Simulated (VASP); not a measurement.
# Ca2Zn (P4_2/mnm) in VASP: single point with r2SCAN

Aim: the single point of Ca2Zn with r2SCAN.

All numbers are computed with VASP 6.6.1; they aren't measurements. Logs are shortened: lines on timing, memory, paths and dates and some standing lists are left out, and cuts for length are marked.

## (1) The cell of the first run

Symmetry: P4_2/mnm, No. 136, tetragonal system. The conventional cell has a = 7.458 Å, b = 7.458 Å, c = 3.948 Å, α = 90.00°, β = 90.00°, γ = 90.00°. Within 4.0 Å of Ca (site symmetry m2m) lie 3 Zn at 2.98 to 3.03 Å and 2 Ca at 3.95 Å. Zn (site symmetry mmm) has 6 Ca at 2.98 to 3.03 Å and 2 Zn at 3.95 Å within 4.0 Å.

## (2) Single point, r2SCAN

Contents of POSCAR:

```
Ca2Zn
1.0
    7.4584880000      0.0000000000      0.0000000000
    0.0000000000      7.4584880000      0.0000000000
    0.0000000000      0.0000000000      3.9483780000
Ca Zn
4 2
Direct
    0.2821560000      0.2821560000      0.0000000000
    0.7178440000      0.7178440000      0.0000000000
    0.2178440000      0.7821560000      0.5000000000
    0.7821560000      0.2178440000      0.5000000000
    0.0000000000      0.0000000000      0.0000000000
    0.5000000000      0.5000000000      0.5000000000
```

Contents of INCAR.step1:

```
PREC = Accurate
ENCUT = 520
ISMEAR = -1
SIGMA = 0.1
LREAL = F
LASPH = T
NELM = 60
NBANDS = 41
GGA = PE
ALGO = Normal
EDIFF = 1E-4
LWAVE = T
LCHARG = F
```

Contents of INCAR.step2:

```
PREC = Accurate
ENCUT = 520
EDIFF = 1E-6
ISMEAR = -1
SIGMA = 0.1
LREAL = F
LASPH = T
NELM = 60
ALGO = Normal
ISIF = 2
LWAVE = F
LCHARG = F
METAGGA = R2SCAN
LMIXTAU = T
NBANDS = 41
ISTART = 1
```

Contents of KPOINTS:

```
Automatic mesh
0
Gamma
  3 3 6
```

Potentials or basis: VASP PAW PBE potentials, release 64 (Ca_sv, Zn).

Started as:

```sh
> cat potpaw_PBE.64/Ca_sv/POTCAR potpaw_PBE.64/Zn/POTCAR > POTCAR
> cp INCAR.step1 INCAR
> mpirun -np 1 vasp_std > vasp.out
> cp INCAR.step2 INCAR
> mpirun -np 1 vasp_std > vasp.out
```

OUTCAR:

```text
PREC = Accurate
   ENCUT = 520
   EDIFF = 1E-6
   ISMEAR = -1
   LREAL = F
   LASPH = T
   NELM = 60
   ISIF = 2
   METAGGA = R2SCAN
   ISTART = 1

 ion  position               nearest neighbor table
   1  0.282  0.282  0.000-   5 2.98   6 3.03   6 3.03
   2  0.718  0.718  0.000-   5 2.98   6 3.03   6 3.03
   3  0.218  0.782  0.500-   6 2.98   5 3.03   5 3.03
   4  0.782  0.218  0.500-   6 2.98   5 3.03   5 3.03
   5  0.000  0.000  0.000-   1 2.98   2 2.98   3 3.03   4 3.03   3 3.03   4 3.03
   6  0.500  0.500  0.500-   3 2.98   4 2.98   1 3.03   2 3.03   1 3.03   2 3.03

  LATTYP: Found a simple tetragonal cell.
 ALAT       =     7.4584880000
 C/A-ratio  =     0.5293804857

  Lattice vectors:

 A1 = (   7.4584880000,   0.0000000000,   0.0000000000)
 A2 = (   0.0000000000,   7.4584880000,   0.0000000000)
 A3 = (   0.0000000000,   0.0000000000,   3.9483780000)

Analysis of symmetry for initial positions (statically):
=====================================================================
 Subroutine PRICEL returns:
 Original cell was already a primitive cell.

 Routine SETGRP: Setting up the symmetry group for a
 simple tetragonal supercell.

 Subroutine GETGRP returns: Found 16 space group operations
 (whereof  8 operations were pure point group operations)
 out of a pool of 16 trial point group operations.

The static configuration has the point symmetry D_2h.
 The point group associated with its full space group is D_4h.

Analysis of symmetry for dynamics (positions and initial velocities):
=====================================================================
 Subroutine PRICEL returns:
 Original cell was already a primitive cell.

 Routine SETGRP: Setting up the symmetry group for a
 simple tetragonal supercell.

 Subroutine GETGRP returns: Found 16 space group operations
 (whereof  8 operations were pure point group operations)
 out of a pool of 16 trial point group operations.

The dynamic configuration has the point symmetry D_2h.
 The point group associated with its full space group is D_4h.

 Subroutine INISYM returns: Found 16 space group operations
 (whereof  8 operations are pure point group operations),
 and found     1 'primitive' translations

----------------------------------------------------------------------------------------

                                     Primitive cell

  volume of cell :     219.6445

  direct lattice vectors                    reciprocal lattice vectors
     7.458488000  0.000000000  0.000000000     0.134075432  0.000000000  0.000000000
     0.000000000  7.458488000  0.000000000     0.000000000  0.134075432  0.000000000
     0.000000000  0.000000000  3.948378000     0.000000000  0.000000000  0.253268557

  length of vectors
     7.458488000  7.458488000  3.948378000     0.134075432  0.134075432  0.253268557

  position of ions in fractional coordinates (direct lattice)
     0.282156000  0.282156000  0.000000000
     0.717844000  0.717844000  0.000000000
     0.217844000  0.782156000  0.500000000
     0.782156000  0.217844000  0.500000000
     0.000000000  0.000000000  0.000000000
     0.500000000  0.500000000  0.500000000

  ion indices of the primitive-cell ions
   primitive index   ion index
                 1           1
                 2           2
                 3           3
                 4           4
                 5           5
                 6           6

----------------------------------------------------------------------------------------

 KPOINTS: Automatic mesh

Automatic generation of k-mesh.
 Grid dimensions read from file:
 generate k-points for:    3    3    6

 Generating k-lattice:

  Cartesian coordinates                     Fractional coordinates (reciprocal lattice)
     0.044691811  0.000000000  0.000000000     0.333333333  0.000000000  0.000000000
     0.000000000  0.044691811  0.000000000     0.000000000  0.333333333  0.000000000
     0.000000000  0.000000000  0.042211426     0.000000000  0.000000000  0.166666667

  Length of vectors
     0.044691811  0.044691811  0.042211426

  Shift w.r.t. Gamma in fractional coordinates (k-lattice)
     0.000000000  0.000000000  0.000000000

 Subroutine IBZKPT returns following result:
 ===========================================

 Found     12 irreducible k-points:

 Following reciprocal coordinates:
            Coordinates               Weight
  0.000000  0.000000  0.000000      1.000000
  0.333333  0.000000  0.000000      4.000000
  0.333333  0.333333  0.000000      4.000000
  0.000000  0.000000  0.166667      2.000000
  0.333333  0.000000  0.166667      8.000000
  0.333333  0.333333  0.166667      8.000000
  0.000000  0.000000  0.333333      2.000000
  0.333333  0.000000  0.333333      8.000000
  0.333333  0.333333  0.333333      8.000000
  0.000000  0.000000  0.500000      1.000000
  0.333333  0.000000  0.500000      4.000000
  0.333333  0.333333  0.500000      4.000000
   k-points           NKPTS =     12   k-points in BZ     NKDIM =     12   number of bands    NBANDS=     41
   number of dos      NEDOS =    301   number of ions     NIONS =      6
   total plane-waves  NPLWV =  94080
   dimension x,y,z NGX =    56 NGY =   56 NGZ =   30
   dimension x,y,z NGXF=   112 NGYF=  112 NGZF=   60
   ions per type =               4   2
   NGX,Y,Z   is equivalent  to a cutoff of  12.48, 12.48, 12.63 a.u.
   NGXF,Y,Z  is equivalent  to a cutoff of  24.96, 24.96, 25.26 a.u.
 SYSTEM =  unknown system
   PREC   = accura    normal or accurate (medium, high low for compatibility)
   ISTART =      1    job   : 0-new  1-cont  2-samecut
   ICHARG =      0    charge: 1-file 2-atom 10-const
   ISPIN  =      1    spin polarized calculation?
   LNONCOLLINEAR =      F non collinear calculations
   LSORBIT =      F    spin-orbit coupling
   LASPH  =      T    aspherical Exc in radial PAW
   ENCUT  =  520.0 eV  38.22 Ry    6.18 a.u.  13.87 13.87  7.34*2*pi/ulx,y,z
   NELM   =     60;   NELMIN=  2; NELMDL=  0     # of ELM steps
   EDIFF  = 0.1E-05   stopping-criterion for ELM
   LREAL  =      F    real-space projection
   EDIFFG = 0.1E-04   stopping-criterion for IOM
   NSW    =      0    number of steps for IOM
   IBRION =     -1    ionic relax: 0-MD 1-quasi-New 2-CG
   NFREE  =      0    steps in history (QN), initial steepest desc. (CG)
   ISIF   =      2    stress and relaxation
   ISYM   =      2    0-nonsym 1-usesym 2-fastsym
   POTIM  = 0.5000    time-step for ionic-motion
   TEBEG  =    0.0;   TEEND  =   0.0 temperature during run
   PSTRESS=    0.0 pullay stress
   NELECT =      64.0000    total number of electrons
   NUPDOWN=      -1.0000    fix difference up-down
   EMIN   =  10.00;   EMAX   =-10.00  energy-range for DOS
   EFERMI =   0.00;   METHOD = LEGACY
   ISMEAR =    -1;   SIGMA  =   0.10  broadening in eV -4-tet -1-fermi 0-gaus
   EFERMI_NEDOS =   21; number of points for ismear=-14 and -15
   IALGO  =     38    algorithm
   IMIX   =      4    mixing-type and parameters
     AMIX     =   0.40;   BMIX     =  1.00
     AMIX_MAG =   1.60;   BMIX_MAG =  1.00
  volume/ion in A,a.u.               =      36.61       247.04
  Fermi-wavevector in a.u.,A,eV,Ry     =   1.085329  2.050974 16.026832  1.177939
  Thomas-Fermi vector in A             =   2.221440
   LORBIT       =      0    0 simple, 1 ext, 2 COOP (PROOUT), +10 PAW based schemes
   METAGGA = R2SCAN    functional components
   LHFCALC =     F    Hartree Fock is set to
   AEXX    =    0.0000 exact exchange contribution
   IVDW    =     0    specifies the selected vdW correction
   LEPSILON=     F    determine dielectric tensor
   LRPA    =     F    only Hartree local field effects (RPA)
 non-spin polarized calculation
  energy-cutoff  :      520.00
  volume of cell :      219.64
 maximum number of plane-waves:      5936
 NGX is ok and might be reduce to    56
   NGX = 27   NGY = 27   NGZ = 15

 number of electron      64.0000074 magnetization

 Free energy of the ion-electron system (eV)
  ---------------------------------------------------
  ext. energy  EPLUGINS =         0.00000000
  ---------------------------------------------------
  free energy    TOTEN  =       -46.11580200 eV

  energy without entropy =      -45.94506295  energy(sigma->0) =      -46.03043247

 E-fermi :   1.5044     XC(G=0):  -8.4353

 val. band max:        1.4653289731   @ k =   0.3333   0.0000   0.5000
 cond. band min:       1.5198514457   @ k =   0.0000   0.0000   0.5000
 fundamental gap:      0.0545224725
 Fermi energy:         1.5044469727

 k-point     1 :       0.0000    0.0000    0.0000
  band No.  band energies     occupation
      1     -42.1275      2.00000
      2     -42.1240      2.00000
      3     -42.1240      2.00000
      4     -42.1212      2.00000
      5     -22.3113      2.00000
      6     -22.2889      2.00000
[... 33 lines left out ...]
     40       4.3074      0.00000
     41       4.6994      0.00000

 k-point     2 :       0.3333    0.0000    0.0000
  band No.  band energies     occupation
      1     -42.1266      2.00000
      2     -42.1249      2.00000
      3     -42.1233      2.00000
      4     -42.1219      2.00000
      5     -22.3050      2.00000
      6     -22.2939      2.00000
[... 33 lines left out ...]
     40       4.1933      0.00000
     41       4.2339      0.00000

 k-point     3 :       0.3333    0.3333    0.0000
  band No.  band energies     occupation
      1     -42.1258      2.00000
      2     -42.1242      2.00000
      3     -42.1240      2.00000
      4     -42.1226      2.00000
      5     -22.2981      2.00000
      6     -22.2874      2.00000
[... 33 lines left out ...]
     40       4.0450      0.00000
     41       4.1065      0.00000

 k-point     4 :       0.0000    0.0000    0.1667
  band No.  band energies     occupation
      1     -42.1260      2.00000
      2     -42.1229      2.00000
      3     -42.1229      2.00000
      4     -42.1205      2.00000
      5     -22.3061      2.00000
      6     -22.2860      2.00000
[... 33 lines left out ...]
     40       4.1816      0.00000
     41       4.2906      0.00000

 k-point     5 :       0.3333    0.0000    0.1667
  band No.  band energies     occupation
      1     -42.1252      2.00000
      2     -42.1237      2.00000
      3     -42.1223      2.00000
      4     -42.1211      2.00000
      5     -22.3007      2.00000
      6     -22.2907      2.00000
[... 33 lines left out ...]
     40       4.2062      0.00000
     41       4.2773      0.00000

 k-point     6 :       0.3333    0.3333    0.1667
  band No.  band energies     occupation
      1     -42.1245      2.00000
      2     -42.1232      2.00000
      3     -42.1230      2.00000
      4     -42.1218      2.00000
      5     -22.2951      2.00000
      6     -22.2862      2.00000
[... 33 lines left out ...]
     40       4.0120      0.00000
     41       4.1300      0.00000

 k-point     7 :       0.0000    0.0000    0.3333
  band No.  band energies     occupation
      1     -42.1227      2.00000
      2     -42.1208      2.00000
      3     -42.1208      2.00000
      4     -42.1196      2.00000
      5     -22.2931      2.00000
      6     -22.2801      2.00000
[... 33 lines left out ...]
     40       3.8263      0.00000
     41       4.3215      0.00000

 k-point     8 :       0.3333    0.0000    0.3333
  band No.  band energies     occupation
      1     -42.1222      2.00000
      2     -42.1213      2.00000
      3     -42.1205      2.00000
      4     -42.1199      2.00000
      5     -22.2909      2.00000
      6     -22.2844      2.00000
[... 33 lines left out ...]
     40       3.9640      0.00000
     41       4.4478      0.00000

 k-point     9 :       0.3333    0.3333    0.3333
  band No.  band energies     occupation
      1     -42.1218      2.00000
      2     -42.1210      2.00000
      3     -42.1209      2.00000
      4     -42.1202      2.00000
      5     -22.2899      2.00000
      6     -22.2868      2.00000
[... 33 lines left out ...]
     40       3.9073      0.00000
     41       4.2842      0.00000

 k-point    10 :       0.0000    0.0000    0.5000
  band No.  band energies     occupation
      1     -42.1201      2.00000
      2     -42.1201      2.00000
      3     -42.1198      2.00000
      4     -42.1198      2.00000
      5     -22.2783      2.00000
      6     -22.2783      2.00000
[... 33 lines left out ...]
     40       2.9841      0.00000
     41       4.2445      0.00000

 k-point    11 :       0.3333    0.0000    0.5000
  band No.  band energies     occupation
      1     -42.1200      2.00000
      2     -42.1200      2.00000
      3     -42.1198      2.00000
      4     -42.1198      2.00000
      5     -22.2840      2.00000
      6     -22.2840      2.00000
[... 33 lines left out ...]
     40       3.4010      0.00000
     41       4.6541      0.00000

 k-point    12 :       0.3333    0.3333    0.5000
  band No.  band energies     occupation
      1     -42.1200      2.00000
      2     -42.1200      2.00000
      3     -42.1198      2.00000
      4     -42.1198      2.00000
      5     -22.2909      2.00000
      6     -22.2908      2.00000
[... 33 lines left out ...]
     40       3.9235      0.00000
     41       4.1709      0.00000

------------------------ aborting loop because EDIFF is reached ----------------------------------------

  FORCE on cell =-STRESS in cart. coord.  units (eV):
  Direction    XX          YY          ZZ          XY          YZ          ZX
  --------------------------------------------------------------------------------------
  -------------------------------------------------------------------------------------
  Total       -1.0708549     -1.0708549      0.9876159     -0.0000000      0.0000000      0.0000000
  in kB       -7.8112567     -7.8112567      7.2040771     -0.0000000      0.0000000      0.0000000
  external PRESSURE =      -2.8061455 kB  Pullay stress =       0.0000000 kB

 VOLUME and BASIS-vectors are now :
 -----------------------------------------------------------------------------
  energy-cutoff  :      520.00
  volume of cell :      219.64
      direct lattice vectors                 reciprocal lattice vectors
     7.458488000  0.000000000  0.000000000     0.134075432  0.000000000  0.000000000
     0.000000000  7.458488000  0.000000000     0.000000000  0.134075432  0.000000000
     0.000000000  0.000000000  3.948378000     0.000000000  0.000000000  0.253268557

 POSITION                                       TOTAL-FORCE (eV/Angst)
 -----------------------------------------------------------------------------------
      2.10446      2.10446      0.00000         0.032533      0.032533      0.000000
      5.35403      5.35403      0.00000        -0.032533     -0.032533     -0.000000
      1.62479      5.83370      1.97419        -0.032533      0.032533      0.000000
      5.83370      1.62479      1.97419         0.032533     -0.032533     -0.000000
      0.00000      0.00000      0.00000         0.000000      0.000000     -0.000000
      3.72924      3.72924      1.97419         0.000000      0.000000     -0.000000
 -----------------------------------------------------------------------------------
    total drift:                                0.000000      0.000000      0.000000

  FREE ENERGIE OF THE ION-ELECTRON SYSTEM (eV)
  ---------------------------------------------------
  free  energy   TOTEN  =       -46.1158019969 eV

  energy  without entropy=      -45.9450629522  energy(sigma->0) =      -46.03043247
```

Wall time 12 min (1 thread of Intel Xeon Platinum 8375C at 2.90GHz (Ice Lake), shared host); peak memory 0.36 GiB.

What came out:

```yaml
Free_energy: -46.1158 eV
Pressure: -0.3 GPa
Largest_force: 0.046 eV/Å
Band_gap_on_the_k_mesh: zero (bands 32 and 33 overlap by 0.32 eV)
```

Forces in eV/Å, atoms in the order of the input:
```
Ca   0.033  0.033  0.000
Ca  -0.033 -0.033  0.000
Ca  -0.033  0.033  0.000
Ca   0.033 -0.033  0.000
Zn   0.000  0.000  0.000
Zn   0.000  0.000  0.000
```

Caveat: the PAW data sets were made with another functional, which shifts forces and pressure a little.

The gap in the log of VASP goes by the Fermi energy; the results here count the filled bands.